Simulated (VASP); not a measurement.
# Cu3Pt (Pm-3m) in VASP: a series of runs, part 2 of 2

VASP 6.6.1. The steps go on from the part before.

## 3. Single point, r2SCAN (13.25 Å³/atom)

This run uses another cell than the first one, of 13.25 Å³/atom.

Contents of POSCAR:

```
Cu3Pt
1.0
    3.7558855371      0.0000000000      0.0000000000
    0.0000000000      3.7558855371      0.0000000000
    0.0000000000      0.0000000000      3.7558855371
Cu Pt
3 1
Direct
    0.0000000000      0.5000000000      0.5000000000
    0.5000000000      0.0000000000      0.5000000000
    0.5000000000      0.5000000000      0.0000000000
    0.0000000000      0.0000000000      0.0000000000
```

Contents of INCAR.step1:

```
  PREC = Accurate
  ENCUT = 520
  ISMEAR = 0
  SIGMA = 0.1
  LREAL = F
  LASPH = T
  NELM = 100
  NBANDS = 30
  GGA = PE
  ALGO = Normal
  EDIFF = 1E-4
  LWAVE = T
  LCHARG = F
```

Contents of INCAR.step2:

```
  PREC = Accurate
  ENCUT = 520
  EDIFF = 1E-6
  ISMEAR = 0
  SIGMA = 0.1
  LREAL = F
  LASPH = T
  NELM = 100
  ALGO = Normal
  ISIF = 2
  LWAVE = F
  LCHARG = F
  METAGGA = R2SCAN
  LMIXTAU = T
  NBANDS = 30
  ISTART = 1
```

Contents of KPOINTS:

```
Automatic mesh
0
Gamma
  12 12 12
```

Potentials or basis: VASP PAW PBE potentials, release 64 (Cu, Pt).

The run is started by

```bash
cat potpaw_PBE.64/Cu/POTCAR potpaw_PBE.64/Pt/POTCAR > POTCAR
cp INCAR.step1 INCAR
mpirun -np 1 vasp_std > vasp.out
cp INCAR.step2 INCAR
mpirun -np 1 vasp_std > vasp.out
```

OUTCAR:

```text
PREC = Accurate
   ENCUT = 520
   EDIFF = 1E-6
   ISMEAR = 0
   LREAL = F
   LASPH = T
   NELM = 100
   ISIF = 2
   METAGGA = R2SCAN
   ISTART = 1

 ion  position               nearest neighbor table
   1  0.000  0.500  0.500-   2 2.66   3 2.66   4 2.66   3 2.66   4 2.66   2 2.66   4 2.66   4 2.66
                             2 2.66   3 2.66   3 2.66   2 2.66
   2  0.500  0.000  0.500-   1 2.66   3 2.66   4 2.66   3 2.66   4 2.66   1 2.66   3 2.66   3 2.66
                             1 2.66   4 2.66   4 2.66   1 2.66
   3  0.500  0.500  0.000-   1 2.66   2 2.66   4 2.66   1 2.66   2 2.66   2 2.66   4 2.66   2 2.66
                             1 2.66   4 2.66   1 2.66   4 2.66
   4  0.000  0.000  0.000-   1 2.66   2 2.66   3 2.66   1 2.66   2 2.66   1 2.66   3 2.66   1 2.66
                             2 2.66   3 2.66   2 2.66   3 2.66

  LATTYP: Found a simple cubic cell.
 ALAT       =     3.7558855371

  Lattice vectors:

 A1 = (   3.7558855371,   0.0000000000,   0.0000000000)
 A2 = (   0.0000000000,   3.7558855371,   0.0000000000)
 A3 = (   0.0000000000,   0.0000000000,   3.7558855371)

Analysis of symmetry for initial positions (statically):
=====================================================================
 Subroutine PRICEL returns:
 Original cell was already a primitive cell.

 Routine SETGRP: Setting up the symmetry group for a
 simple cubic supercell.

 Subroutine GETGRP returns: Found 48 space group operations
 (whereof 48 operations were pure point group operations)
 out of a pool of 48 trial point group operations.

The static configuration has the point symmetry O_h .

Analysis of symmetry for dynamics (positions and initial velocities):
=====================================================================
 Subroutine PRICEL returns:
 Original cell was already a primitive cell.

 Routine SETGRP: Setting up the symmetry group for a
 simple cubic supercell.

 Subroutine GETGRP returns: Found 48 space group operations
 (whereof 48 operations were pure point group operations)
 out of a pool of 48 trial point group operations.

The dynamic configuration has the point symmetry O_h .

 Subroutine INISYM returns: Found 48 space group operations
 (whereof 48 operations are pure point group operations),
 and found     1 'primitive' translations

----------------------------------------------------------------------------------------

                                     Primitive cell

  volume of cell :      52.9831

  direct lattice vectors                    reciprocal lattice vectors
     3.755885537  0.000000000  0.000000000     0.266248795  0.000000000  0.000000000
     0.000000000  3.755885537  0.000000000     0.000000000  0.266248795  0.000000000
     0.000000000  0.000000000  3.755885537     0.000000000  0.000000000  0.266248795

  length of vectors
     3.755885537  3.755885537  3.755885537     0.266248795  0.266248795  0.266248795

  position of ions in fractional coordinates (direct lattice)
     0.000000000  0.500000000  0.500000000
     0.500000000  0.000000000  0.500000000
     0.500000000  0.500000000  0.000000000
     0.000000000  0.000000000  0.000000000
[... 28 lines left out ...]

 Subroutine IBZKPT returns following result:
 ===========================================

 Found     84 irreducible k-points:

 Following reciprocal coordinates:
            Coordinates               Weight
  0.000000  0.000000  0.000000      1.000000
  0.083333  0.000000  0.000000      6.000000
  0.166667  0.000000  0.000000      6.000000
  0.250000  0.000000  0.000000      6.000000
  0.333333  0.000000  0.000000      6.000000
  0.416667  0.000000  0.000000      6.000000
[... 16 lines left out ...]
  0.333333  0.333333  0.000000     12.000000
  0.416667  0.333333  0.000000     24.000000
 [... further k-points ...]
   k-points           NKPTS =     84   k-points in BZ     NKDIM =     84   number of bands    NBANDS=     30
   number of dos      NEDOS =    301   number of ions     NIONS =      4
   total plane-waves  NPLWV =  21952
   dimension x,y,z NGX =    28 NGY =   28 NGZ =   28
   dimension x,y,z NGXF=    56 NGYF=   56 NGZF=   56
   ions per type =               3   1
   NGX,Y,Z   is equivalent  to a cutoff of  12.39, 12.39, 12.39 a.u.
   NGXF,Y,Z  is equivalent  to a cutoff of  24.79, 24.79, 24.79 a.u.
 SYSTEM =  unknown system
   PREC   = accura    normal or accurate (medium, high low for compatibility)
   ISTART =      1    job   : 0-new  1-cont  2-samecut
   ICHARG =      0    charge: 1-file 2-atom 10-const
   ISPIN  =      1    spin polarized calculation?
   LNONCOLLINEAR =      F non collinear calculations
   LSORBIT =      F    spin-orbit coupling
   LASPH  =      T    aspherical Exc in radial PAW
   ENCUT  =  520.0 eV  38.22 Ry    6.18 a.u.   6.98  6.98  6.98*2*pi/ulx,y,z
   NELM   =    100;   NELMIN=  2; NELMDL=  0     # of ELM steps
   EDIFF  = 0.1E-05   stopping-criterion for ELM
   LREAL  =      F    real-space projection
   EDIFFG = 0.1E-04   stopping-criterion for IOM
   NSW    =      0    number of steps for IOM
   IBRION =     -1    ionic relax: 0-MD 1-quasi-New 2-CG
   NFREE  =      0    steps in history (QN), initial steepest desc. (CG)
   ISIF   =      2    stress and relaxation
   ISYM   =      2    0-nonsym 1-usesym 2-fastsym
   POTIM  = 0.5000    time-step for ionic-motion
   TEBEG  =    0.0;   TEEND  =   0.0 temperature during run
   PSTRESS=    0.0 pullay stress
   NELECT =      43.0000    total number of electrons
   NUPDOWN=      -1.0000    fix difference up-down
   EMIN   =  10.00;   EMAX   =-10.00  energy-range for DOS
   EFERMI =   0.00;   METHOD = LEGACY
   ISMEAR =     0;   SIGMA  =   0.10  broadening in eV -4-tet -1-fermi 0-gaus
   EFERMI_NEDOS =   21; number of points for ismear=-14 and -15
   IALGO  =     38    algorithm
   IMIX   =      4    mixing-type and parameters
     AMIX     =   0.40;   BMIX     =  1.00
     AMIX_MAG =   1.60;   BMIX_MAG =  1.00
  volume/ion in A,a.u.               =      13.25        89.39
  Fermi-wavevector in a.u.,A,eV,Ry     =   1.527045  2.885698 31.726988  2.331868
  Thomas-Fermi vector in A             =   2.634996
   LORBIT       =      0    0 simple, 1 ext, 2 COOP (PROOUT), +10 PAW based schemes
   METAGGA = R2SCAN    functional components
   LHFCALC =     F    Hartree Fock is set to
   AEXX    =    0.0000 exact exchange contribution
   IVDW    =     0    specifies the selected vdW correction
   LEPSILON=     F    determine dielectric tensor
   LRPA    =     F    only Hartree local field effects (RPA)
 non-spin polarized calculation
 Gauss-broadening in eV      SIGMA  =   0.10
  energy-cutoff  :      520.00
  volume of cell :       52.98
 maximum number of plane-waves:      1472
 NGX is ok and might be reduce to    28
   NGX = 13   NGY = 13   NGZ = 13

 number of electron      43.0000027 magnetization

 Free energy of the ion-electron system (eV)
  ---------------------------------------------------
  ext. energy  EPLUGINS =         0.00000000
  ---------------------------------------------------
  free energy    TOTEN  =       -84.55196606 eV

  energy without entropy =      -84.54477685  energy(sigma->0) =      -84.54837145

 E-fermi :   7.4513     XC(G=0): -13.6307

 val. band max:        7.4465807642   @ k =   0.2500   0.0833   0.0000
 cond. band min:       7.4622153513   @ k =   0.5000   0.5000   0.4167
 fundamental gap:      0.0156345871
 Fermi energy:         7.4513491777

 k-point     1 :       0.0000    0.0000    0.0000
  band No.  band energies     occupation
      1      -1.6461      2.00000
      2       2.1889      2.00000
      3       2.1889      2.00000
      4       3.0118      2.00000
      5       3.0118      2.00000
      6       3.0118      2.00000
[... 781 lines left out ...]
     29      19.9168      0.00000
     30      20.2317      0.00000

 [... further k-points ...]

------------------------ aborting loop because EDIFF is reached ----------------------------------------

  FORCE on cell =-STRESS in cart. coord.  units (eV):
  Direction    XX          YY          ZZ          XY          YZ          ZX
  --------------------------------------------------------------------------------------
  -------------------------------------------------------------------------------------
  Total       -2.9623713     -2.9623713     -2.9623713      0.0000000      0.0000000      0.0000000
  in kB      -89.5804050    -89.5804050    -89.5804050      0.0000000      0.0000000      0.0000000
  external PRESSURE =     -89.5804050 kB  Pullay stress =       0.0000000 kB

 VOLUME and BASIS-vectors are now :
 -----------------------------------------------------------------------------
  energy-cutoff  :      520.00
  volume of cell :       52.98
      direct lattice vectors                 reciprocal lattice vectors
     3.755885537  0.000000000  0.000000000     0.266248795  0.000000000  0.000000000
     0.000000000  3.755885537  0.000000000     0.000000000  0.266248795  0.000000000
     0.000000000  0.000000000  3.755885537     0.000000000  0.000000000  0.266248795

 POSITION                                       TOTAL-FORCE (eV/Angst)
 -----------------------------------------------------------------------------------
      0.00000      1.87794      1.87794         0.000000      0.000000      0.000000
      1.87794      0.00000      1.87794         0.000000      0.000000      0.000000
      1.87794      1.87794      0.00000         0.000000      0.000000      0.000000
      0.00000      0.00000      0.00000         0.000000      0.000000      0.000000
 -----------------------------------------------------------------------------------
    total drift:                                0.000000      0.000000      0.000000

  FREE ENERGIE OF THE ION-ELECTRON SYSTEM (eV)
  ---------------------------------------------------
  free  energy   TOTEN  =       -84.5519660558 eV

  energy  without entropy=      -84.5447768512  energy(sigma->0) =      -84.54837145
```

Run time: 4 min. Hardware: 1 thread of AMD EPYC 9R45 (Zen 5), shared host; peak memory 0.22 GiB.

Results:

```yaml
Free_energy: -84.5520 eV
Pressure: -9.0 GPa
Band_gap_on_the_k_mesh: zero (an odd number of electrons rules out a gap without spin polarisation)
```

Caveat: the cell stands under tension; the PAW data sets were made with another functional, which shifts forces and pressure a little; spin-orbit coupling is left out, which moves the levels of the heavy elements.

## 4. Single point, r2SCAN (13.75 Å³/atom)

This run uses another cell than the first one, of 13.75 Å³/atom.

Contents of POSCAR:

```
Cu3Pt
1.0
    3.8025472715      0.0000000000      0.0000000000
    0.0000000000      3.8025472715      0.0000000000
    0.0000000000      0.0000000000      3.8025472715
Cu Pt
3 1
Direct
    0.0000000000      0.5000000000      0.5000000000
    0.5000000000      0.0000000000      0.5000000000
    0.5000000000      0.5000000000      0.0000000000
    0.0000000000      0.0000000000      0.0000000000
```

Contents of INCAR.step1:

```
SYSTEM = Cu3Pt
  PREC = Accurate
  ENCUT = 520
  ISMEAR = 0
  SIGMA = 0.1
  LREAL = .False.
  LASPH = .True.
  NELM = 80
  NBANDS = 30
  GGA = PE
  ALGO = Normal
  EDIFF = 1E-4
  LWAVE = .True.
  LCHARG = .False.
```

Contents of INCAR.step2:

```
SYSTEM = Cu3Pt
  PREC = Accurate
  ENCUT = 520
  EDIFF = 1E-6
  ISMEAR = 0
  SIGMA = 0.1
  LREAL = .False.
  LASPH = .True.
  NELM = 80
  ALGO = Normal
  ISIF = 2
  LWAVE = .False.
  LCHARG = .False.
  METAGGA = R2SCAN
  LMIXTAU = .True.
  NBANDS = 30
  ISTART = 1
```

Contents of KPOINTS:

```
regular mesh
0
Gamma
  12 12 12
  0 0 0
```

The run is started by

```bash
cat potpaw_PBE.64/Cu/POTCAR potpaw_PBE.64/Pt/POTCAR > POTCAR
cp INCAR.step1 INCAR
mpirun -np 1 vasp_std > vasp.out
cp INCAR.step2 INCAR
mpirun -np 1 vasp_std > vasp.out
```

It took 3.3 min on 1 thread of AMD EPYC 9R45 (Zen 5), shared host; peak memory 0.23 GiB.

The run converged. Its results:

| Quantity | Value |
| --- | --- |
| Free energy | -84.4102 eV |
| Pressure | -13.8 GPa |
| Band gap on the k mesh | zero (an odd number of electrons rules out a gap without spin polarisation) |

Levels at points of the mesh, in eV from the Fermi level:
| k point | band 18 | band 19 | band 20 | band 21 | band 22 | band 23 | band 24 | band 25 | band 26 | band 27 |
| --- | --- | --- | --- | --- | --- | --- | --- | --- | --- | --- |
| (0.00, 0.00, 0.00) | -0.70 | -0.15 | -0.15 | -0.15 | 2.14 | 2.14 | 2.14 | 6.95 | 8.70 | 8.70 |
| (0.50, 0.00, 0.00) | -1.56 | -1.40 | -1.18 | -1.08 | -0.19 | 6.71 | 6.71 | 7.62 | 7.62 | 7.78 |
| (0.50, 0.50, 0.00) | -1.69 | -1.43 | -1.43 | -0.05 | -0.05 | 0.73 | 1.76 | 9.18 | 10.37 | 10.37 |
| (0.50, 0.50, 0.50) | -0.79 | -0.52 | -0.52 | -0.43 | -0.06 | -0.06 | -0.06 | 3.49 | 5.32 | 5.32 |

Caveat: the cell stands under tension; the PAW data sets were made with another functional, which shifts forces and pressure a little; spin-orbit coupling is left out, which moves the levels of the heavy elements.

## 5. Overview

| cell | gap on the mesh (eV) | pressure (GPa) |
| --- | --- | --- |
| a = 3.720 Å, 4 atoms | none | -4.5 |
| a = 3.756 Å, 4 atoms | none | -9.0 |
| a = 3.803 Å, 4 atoms | none | -13.8 |

Alike in all rows: task single point; level r2SCAN; potentials or basis VASP PAW PBE potentials, release 64 (Cu, Pt); no spin polarisation; k mesh 12 × 12 × 12; cutoff (eV) 520; smearing gaussian 0.1 eV.

Caveats: the cell stands under tension; the PAW data sets were made with another functional, which shifts forces and pressure a little; spin-orbit coupling is left out, which moves the levels of the heavy elements.

Absolute energies hang on the potentials; compare differences alone.

The gap in the log of VASP goes by the Fermi energy; the results here count the filled bands.